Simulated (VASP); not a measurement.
# AgI: lattice, stiffness and zone-centre modes

What lattice, stiffness and vibrations does AgI have at one level of theory? The starting structure is a measured crystal structure from the Crystallography Open Database. All runs use LDA.

Main program and level: VASP 6.6.1; Kohn-Sham DFT with plane waves and PAW; LDA.

The database entry behind the starting cell differs from later determinations by our own check (about 0.3 % short), so it need not match the best structure at ambient conditions.

## Step 1: The structure

Symmetry: F-43m, No. 216, cubic system. Conventional cell: a = 6.473 Å, b = 6.473 Å, c = 6.473 Å, α = 90.00°, β = 90.00°, γ = 90.00°. Nearest to I lie 4 Ag at 2.80 Å. Ag has 4 I at 2.80 Å nearest. Farther neighbours and most contacts between anions are not listed.

## Step 2: Relaxation

This run starts from the cell of an earlier relaxation, which isn't shown; the restart sets up the plane waves anew.

INCAR reads:

```
SYSTEM = AgI
PREC = Accurate
ENCUT = 500
EDIFF = 1E-07
NELM = 100
ISMEAR = 0
SIGMA = 0.03
LREAL = .FALSE.
ALGO = Normal
GGA = CA
NBANDS = 15
LASPH = .TRUE.
LORBIT = 11
LWAVE = .FALSE.
LCHARG = .FALSE.
KPAR = 4
IBRION = 2
NSW = 50
ISIF = 3
EDIFFG = -0.002
```

POSCAR reads:

```
AgI
1.0
    0.0000000000      3.1749694043      3.1749694043
    3.1749694043      0.0000000000      3.1749694043
    3.1749694043      3.1749694043      0.0000000000
I Ag
1 1
Direct
    0.7500000000      0.7500000000      0.7500000000
    0.0000000000      0.0000000000      0.0000000000
```

KPOINTS reads:

```
Automatic mesh
0
Gamma
6 6 6
0 0 0
```

The projector-augmented-wave data sets are I and Ag (LDA family, release 64).

On the command line:

```bash
> mpirun -np 4 vasp_std
```

The log of the run:

```text
[banner, memory and clock lines left out]
running    4 mpi-ranks, on    1 nodes
 distrk:  each k-point on    1 cores,    4 groups
 distr:  one band on    1 cores,    1 groups

 POSCAR found type information on POSCAR I Ag
 POSCAR found :  2 types and       2 ions
 LDA part: xc-table for (Slater(with rela. corr.)+CA(PZ))
 , standard interpolation
 POSCAR, INCAR and KPOINTS ok, starting setup
 FFT: planning ... GRIDC
 FFT: planning ... GRID_SOFT
 FFT: planning ... GRID
 WAVECAR not read
 entering main loop
       N       E                     dE             d eps       ncg     rms          rms(c)
DAV:   1     0.921691755495E+02    0.92169E+02   -0.75514E+03   480   0.976E+02
DAV:   2    -0.264946814582E+01   -0.94819E+02   -0.89436E+02   557   0.207E+02
DAV:   3    -0.618848235735E+01   -0.35390E+01   -0.35290E+01   592   0.411E+01
DAV:   4    -0.624507538982E+01   -0.56593E-01   -0.56589E-01   713   0.497E+00
DAV:   5    -0.624521494401E+01   -0.13955E-03   -0.13955E-03   641   0.241E-01    0.630E+00
DAV:   6    -0.613056526704E+01    0.11465E+00   -0.35844E-01   550   0.842E+00    0.461E+00
DAV:   7    -0.612413380011E+01    0.64315E-02   -0.35473E-02   536   0.131E+00    0.197E+00
DAV:   8    -0.612173008472E+01    0.24037E-02   -0.15606E-03   613   0.318E-01    0.179E-01
DAV:   9    -0.612168756263E+01    0.42522E-04   -0.19754E-04   559   0.185E-01    0.414E-02
DAV:  10    -0.612169317101E+01   -0.56084E-05   -0.10488E-05   620   0.292E-02    0.191E-02
DAV:  11    -0.612169561194E+01   -0.24409E-05   -0.18909E-06   550   0.100E-02    0.275E-03
DAV:  12    -0.612169554283E+01    0.69105E-07   -0.35517E-07   564   0.670E-03
   1 F= -.61216955E+01 E0= -.61216955E+01  d E =-.612170E+01
 curvature:   0.00 expect dE= 0.000E+00 dE for cont linesearch  0.000E+00
 trial: gam= 0.00000 g(F)=  0.213E-48 g(S)=  0.247E-06 ort = 0.000E+00 (trialstep = 0.100E+01)
 search vector abs. value=  0.247E-06
 reached required accuracy - stopping structural energy minimisation
```

Run time: 7 s. Hardware: 4 MPI ranks of AMD EPYC 7R43, shared host; peak memory 0.54 GiB; 25 s of CPU time.

The logs omit lines about the potential files and the build; timing stands in the text.

From OUTCAR (step 2):

```text
ion  position               nearest neighbor table
   1  0.750  0.750  0.750-   2 2.75   2 2.75   2 2.75   2 2.75
   2  0.000  0.000  0.000-   1 2.75   1 2.75   1 2.75   1 2.75

  LATTYP: Found a face centered cubic cell.
 ALAT       =     6.3499388086

 Subroutine GETGRP returns: Found 24 space group operations
 (whereof 24 operations were pure point group operations)

The static configuration has the point symmetry T_d .

 Found     16 irreducible k-points:

   k-points           NKPTS =     16   k-points in BZ     NKDIM =     16   number of bands    NBANDS=     15

   dimension x,y,z NGX =    36 NGY =   36 NGZ =   36
   dimension x,y,z NGXF=    72 NGYF=   72 NGZF=   72

   ENCUT  =  500.0 eV  36.75 Ry    6.06 a.u.   8.19  8.19  8.19*2*pi/ulx,y,z

   NELECT =      18.0000    total number of electrons

 k-points in reciprocal lattice and weights: Automatic mesh
   0.00000000  0.00000000  0.00000000       0.005
   0.16666667  0.00000000  0.00000000       0.037
   0.33333333  0.00000000  0.00000000       0.037
   0.50000000  0.00000000  0.00000000       0.019
   0.16666667  0.16666667  0.00000000       0.028
   0.33333333  0.16666667  0.00000000       0.111
   0.50000000  0.16666667  0.00000000       0.111
  -0.33333333  0.16666667  0.00000000       0.111
  -0.16666667  0.16666667  0.00000000       0.056
[...]
-0.33333333  0.33333333  0.16666667       0.111
  -0.33333333  0.50000000  0.16666667       0.056

 average (electrostatic) potential at core
       1 -92.9146       2 -74.6129

 E-fermi :   3.9031

 k-point     1 :       0.0000    0.0000    0.0000
  band No.  band energies     occupation
    ...
      5       0.2638      2.00000
      6       0.2638      2.00000
      7       3.7044      2.00000
      8       3.7044      2.00000
      9       3.7044      2.00000
     10       4.7961      0.00000
     11       9.2161      0.00000
     12       9.2161      0.00000
     13       9.2161      0.00000
     14      12.4070      0.00000
    ...

 k-point     2 :       0.1667    0.0000    0.0000
  band No.  band energies     occupation
    ...
      5       0.2569      2.00000
      6       0.2569      2.00000
      7       2.5208      2.00000
      8       3.4861      2.00000
      9       3.4861      2.00000
     10       5.7652      0.00000
     11       8.9713      0.00000
     12       9.5214      0.00000
     13       9.5214      0.00000
     14      12.9201      0.00000
    ...

 k-point     3 :       0.3333    0.0000    0.0000
  band No.  band energies     occupation
    ...
      5       0.2711      2.00000
      6       0.2711      2.00000
      7       1.1065      2.00000
      8       3.0736      2.00000
      9       3.0736      2.00000
     10       6.2427      0.00000
     11       9.7773      0.00000
     12       9.7773      0.00000
     13       9.8626      0.00000
     14      12.5552      0.00000
    ...

  Total       -0.0018465     -0.0018465     -0.0018465      0.0000000     -0.0000000      0.0000000
  in kB       -0.0462192     -0.0462192     -0.0462192      0.0000000     -0.0000000      0.0000000
  external PRESSURE =      -0.0462192 kB  Pullay stress =       0.0000000 kB

  energy-cutoff  :      500.00
  volume of cell :       64.01
      direct lattice vectors                 reciprocal lattice vectors
     0.000000000  3.174969404  3.174969404    -0.157481833  0.157481833  0.157481833
     3.174969404  0.000000000  3.174969404     0.157481833 -0.157481833  0.157481833
     3.174969404  3.174969404  0.000000000     0.157481833  0.157481833 -0.157481833

 POSITION                                       TOTAL-FORCE (eV/Angst)
 -----------------------------------------------------------------------------------
      4.76245      4.76245      4.76245         0.000000      0.000000      0.000000
      0.00000      0.00000      0.00000        -0.000000     -0.000000     -0.000000
 -----------------------------------------------------------------------------------
    total drift:                               -0.000000     -0.000000      0.000000

  FREE ENERGIE OF THE ION-ELECTRON SYSTEM (eV)
  ---------------------------------------------------
  free  energy   TOTEN  =        -6.1216955428 eV

  energy  without entropy=       -6.1216955428  energy(sigma->0) =       -6.12169554

 reached required accuracy - stopping structural energy minimisation

 total charge
# of ion       s       p       d       tot
------------------------------------------
    1        1.502   2.757   0.044   4.302
    2        0.339   0.270   9.276   9.884
--------------------------------------------------
tot          1.841   3.026   9.319  14.186

[... 3 further parts left out ...]
```

CONTCAR:

```
AgI
   1.00000000000000
     0.0000000000000000    3.1749694043000001    3.1749694043000001
     3.1749694043000001    0.0000000000000000    3.1749694043000001
     3.1749694043000001    3.1749694043000001    0.0000000000000000
  I               Ag
     1     1
Direct
     0.7500000000000000    0.7500000000000000    0.7500000000000000
     0.0000000000000000    0.0000000000000000    0.0000000000000000
```

The run keeps the 24 symmetry operations of its start, so it cannot find a distortion of lower symmetry.

The relaxed cell holds 32.005 Å³ an atom, with a = 6.350 Å (-1.9 % against the database cell). Pressures at 0.985 and 1.015 times this volume, from two more relaxations that aren't shown, give a bulk modulus of 41.3 GPa.

## Step 3: Elastic constants

INCAR reads:

```
SYSTEM = AgI
PREC = Accurate
ENCUT = 700
EDIFF = 1E-08
NELM = 100
ISMEAR = 0
SIGMA = 0.03
LREAL = .FALSE.
ALGO = Normal
GGA = CA
NBANDS = 15
LASPH = .TRUE.
LORBIT = 11
LWAVE = .FALSE.
LCHARG = .FALSE.
KPAR = 4
IBRION = 6
NFREE = 2
POTIM = 0.015
ISIF = 3
NSW = 1
```

POSCAR is that of step 2.

KPOINTS reads:

```
Automatic mesh
0
Gamma
8 8 8
0 0 0
```

On the command line:

```bash
> mpirun -np 4 vasp_std
```

The log of the run:

```text
[... set-up lines as in an earlier step ...]
 entering main loop
       N       E                     dE             d eps       ncg     rms          rms(c)
DAV:   1     0.106854448727E+03    0.10685E+03   -0.94005E+03   870   0.131E+03
DAV:   2    -0.199434919316E+01   -0.10885E+03   -0.10142E+03  1031   0.231E+02
DAV:   3    -0.618385325052E+01   -0.41895E+01   -0.41778E+01  1066   0.468E+01
DAV:   4    -0.624635791080E+01   -0.62505E-01   -0.62501E-01  1277   0.542E+00
[...]
DAV:  12    -0.612327351110E+01    0.66950E-07   -0.34097E-07  1024   0.688E-03    0.978E-04
DAV:  13    -0.612327352667E+01   -0.15573E-07   -0.56375E-08  1115   0.205E-03    0.768E-04
DAV:  14    -0.612327352680E+01   -0.12483E-09   -0.40721E-09   729   0.542E-04
   1 F= -.61232735E+01 E0= -.61232735E+01  d E =-.130355E-21
[... from here on, the cycles between the ionic steps are left out ...]
   2 F= -.61211472E+01 E0= -.61211472E+01  d E =-.101525E-11
   3 F= -.61212388E+01 E0= -.61212388E+01  d E =-.764782E-16
   4 F= -.61211472E+01 E0= -.61211472E+01  d E =-.101580E-11
   5 F= -.61212388E+01 E0= -.61212388E+01  d E =-.764563E-16
   6 F= -.61211472E+01 E0= -.61211472E+01  d E =-.101592E-11
   7 F= -.61212388E+01 E0= -.61212388E+01  d E =-.764784E-16
   8 F= -.61217656E+01 E0= -.61217656E+01  d E =-.261219E-18
   9 F= -.61217656E+01 E0= -.61217656E+01  d E =-.259068E-18
  10 F= -.61217656E+01 E0= -.61217656E+01  d E =-.259367E-18
  11 F= -.61217656E+01 E0= -.61217656E+01  d E =-.258981E-18
  12 F= -.61217656E+01 E0= -.61217656E+01  d E =-.260229E-18
  13 F= -.61217656E+01 E0= -.61217656E+01  d E =-.261966E-18
  14 F= -.61229406E+01 E0= -.61229406E+01  d E =-.245033E-20
  15 F= -.61229406E+01 E0= -.61229406E+01  d E =-.243867E-20
  16 F= -.61229405E+01 E0= -.61229405E+01  d E =-.245110E-20
  17 F= -.61229405E+01 E0= -.61229405E+01  d E =-.245747E-20
 Finite differences progress:
  Degree of freedom:   8/  8
  Displacement:        2/  2
  Total:              16/ 16
```

The job ended after 13 min (4 MPI ranks; peak memory 1.8 GiB).

Parts of OUTCAR (step 3):

```text
  Total       -0.0046379     -0.0031560     -0.0031560      0.0000000      0.0779567      0.0000000
  in kB       -0.1160868     -0.0789941     -0.0789941      0.0000000      1.9512612      0.0000000
  external PRESSURE =      -0.0913583 kB  Pullay stress =       0.0000000 kB

 POSITION                                       TOTAL-FORCE (eV/Angst)
 -----------------------------------------------------------------------------------
      4.76245      4.76245      4.76245        -0.044379     -0.000000     -0.000000
     -0.01500      0.00000      0.00000         0.044379      0.000000      0.000000
 -----------------------------------------------------------------------------------
    total drift:                                0.000043     -0.000000     -0.000000

  FREE ENERGIE OF THE ION-ELECTRON SYSTEM (eV)
  ---------------------------------------------------
  free  energy   TOTEN  =        -6.1229405276 eV

  energy  without entropy=       -6.1229405276  energy(sigma->0) =       -6.12294053

[... 3 further parts left out ...]
[key lines of the parts left out:]
E-fermi :   3.8953
```

The last energy, forces and stress in OUTCAR belong to the last displaced cell, not to that of POSCAR.

The elastic tensor has C11 = 46.3, C12 = 38.7, C44 = 10.9 GPa; its Hill averages are a bulk modulus of 41.2 and a shear modulus of 7.1 GPa.

## Step 4: Modes of the relaxed cell

INCAR reads:

```
SYSTEM = AgI
PREC = Accurate
ENCUT = 500
EDIFF = 1E-08
NELM = 100
ISMEAR = 0
SIGMA = 0.03
LREAL = .FALSE.
ALGO = Normal
GGA = CA
NBANDS = 15
LASPH = .TRUE.
LORBIT = 11
LWAVE = .FALSE.
LCHARG = .FALSE.
KPAR = 4
IBRION = 8
LEPSILON = .TRUE.
LPEAD = .TRUE.
ISIF = 2
```

POSCAR is that of step 3.

KPOINTS reads:

```
Automatic mesh
0
Gamma
12 12 12
0 0 0
```

On the command line:

```bash
> mpirun -np 4 vasp_std
```

The log of the run:

```text
[... set-up lines as in an earlier step ...]
 entering main loop
       N       E                     dE             d eps       ncg     rms          rms(c)
DAV:   1     0.896293299653E+02    0.89629E+02   -0.76365E+03  2192   0.984E+02
DAV:   2    -0.290397896292E+01   -0.92533E+02   -0.87141E+02  2580   0.202E+02
DAV:   3    -0.619737589831E+01   -0.32934E+01   -0.32845E+01  2650   0.401E+01
DAV:   4    -0.624711297087E+01   -0.49737E-01   -0.49735E-01  3329   0.469E+00
[...]
DAV:  12    -0.612369477729E+01    0.74676E-07   -0.33149E-07  2601   0.687E-03    0.102E-03
DAV:  13    -0.612369479510E+01   -0.17804E-07   -0.60497E-08  2727   0.185E-03    0.750E-04
DAV:  14    -0.612369479466E+01    0.43383E-09   -0.46420E-09  1913   0.608E-04
   1 F= -.61236948E+01 E0= -.61236948E+01  d E =-.847282E-23
 Linear response reoptimize wavefunctions to high precision
DAV:   1    -0.612369479478E+01   -0.11937E-09   -0.14297E-09  1822   0.265E-04
DAV:   2    -0.612369479482E+01   -0.35243E-10   -0.14699E-10  1262   0.857E-05
 Linear response to external field (no local field effect), progress :
[...]
force on displaced ion       1 direction 1 :  -2.961   0.000   0.000
 Born effective charge ion    1 direction 1 :  -1.170   0.000   0.000
 Linear response progress:
  Degree of freedom:   2/  2
       N       E                     dE             d eps       ncg     rms          rms(c)
RMM:   1    -0.307840113763E+00   -0.30784E+00   -0.22936E-01 13690   0.377E+00
RMM:   2    -0.304413385174E+00    0.34267E-02   -0.27857E-03 12624   0.390E-01    0.104E-01
RMM:   3    -0.304427934818E+00   -0.14550E-04   -0.42948E-05 13987   0.508E-02    0.617E-02
RMM:   4    -0.304503283932E+00   -0.75349E-04   -0.34678E-05 14366   0.376E-02    0.570E-03
RMM:   5    -0.304510407640E+00   -0.71237E-05   -0.11566E-06 14288   0.732E-03    0.295E-03
RMM:   6    -0.304512070405E+00   -0.16628E-05   -0.14477E-07 14421   0.231E-03    0.787E-04
RMM:   7    -0.304507055608E+00    0.50148E-05   -0.96455E-09 14832   0.465E-04    0.545E-05
RMM:   8    -0.304507687032E+00   -0.63142E-06   -0.32379E-10 14810   0.145E-04    0.366E-05
RMM:   9    -0.304507680472E+00    0.65600E-08   -0.32540E-10 15043   0.435E-05    0.577E-06
 first order change of Fermi-energy   0.11192E-01
 force on displaced ion       2 direction 1 :  -2.968  -0.000  -0.000
 Born effective charge ion    2 direction 1 :   1.170   0.000   0.000
 Born effective charges drift removed
 Linear response finished
```

Run time: 16 min. Hardware: 4 MPI ranks; peak memory 3.5 GiB; 64 min of CPU time.

Parts of OUTCAR (step 4):

```text
  Total       -0.0106600     -0.0106600     -0.0106600      0.0000000     -0.0000000      0.0000000
  in kB       -0.2668210     -0.2668210     -0.2668210      0.0000000     -0.0000000      0.0000000
  external PRESSURE =      -0.2668210 kB  Pullay stress =       0.0000000 kB

 POSITION                                       TOTAL-FORCE (eV/Angst)
 -----------------------------------------------------------------------------------
      4.76245      4.76245      4.76245        -0.000000      0.000000      0.000000
      0.00000      0.00000      0.00000         0.000000     -0.000000     -0.000000
 -----------------------------------------------------------------------------------
    total drift:                               -0.000000     -0.000000      0.000000

 MACROSCOPIC STATIC DIELECTRIC TENSOR (including local field effects in DFT)
 ------------------------------------------------------
           5.824567    -0.000000    -0.000000
          -0.000000     5.824567     0.000000
          -0.000000     0.000000     5.824567
 ------------------------------------------------------

 MACROSCOPIC STATIC DIELECTRIC TENSOR IONIC CONTRIBUTION
 ------------------------------------------------------
           1.303795    -0.000000     0.000000
          -0.000000     1.303795     0.000000
           0.000000     0.000000     1.303795
 ------------------------------------------------------

[... 1 part as in an earlier step ...]

[... 1 further part left out ...]
```

The zone-centre modes at 32.005 Å³ an atom are T2 117.6 cm⁻¹.

(Continued in part 2 of 2.)

[Lines on the potential files, build, host, timing and source positions are cut from VASP's logs without a mark.]

[Logs are printed without paths, hosts, clocks, repeated set-up lines and the standing remarks that a program may print on its own settings, such as how far it seeks lower states.]

[Hosts, paths, dates, database ids (printed as entryN), source tags and the programs' standing remarks are cut or masked in the printed files.]
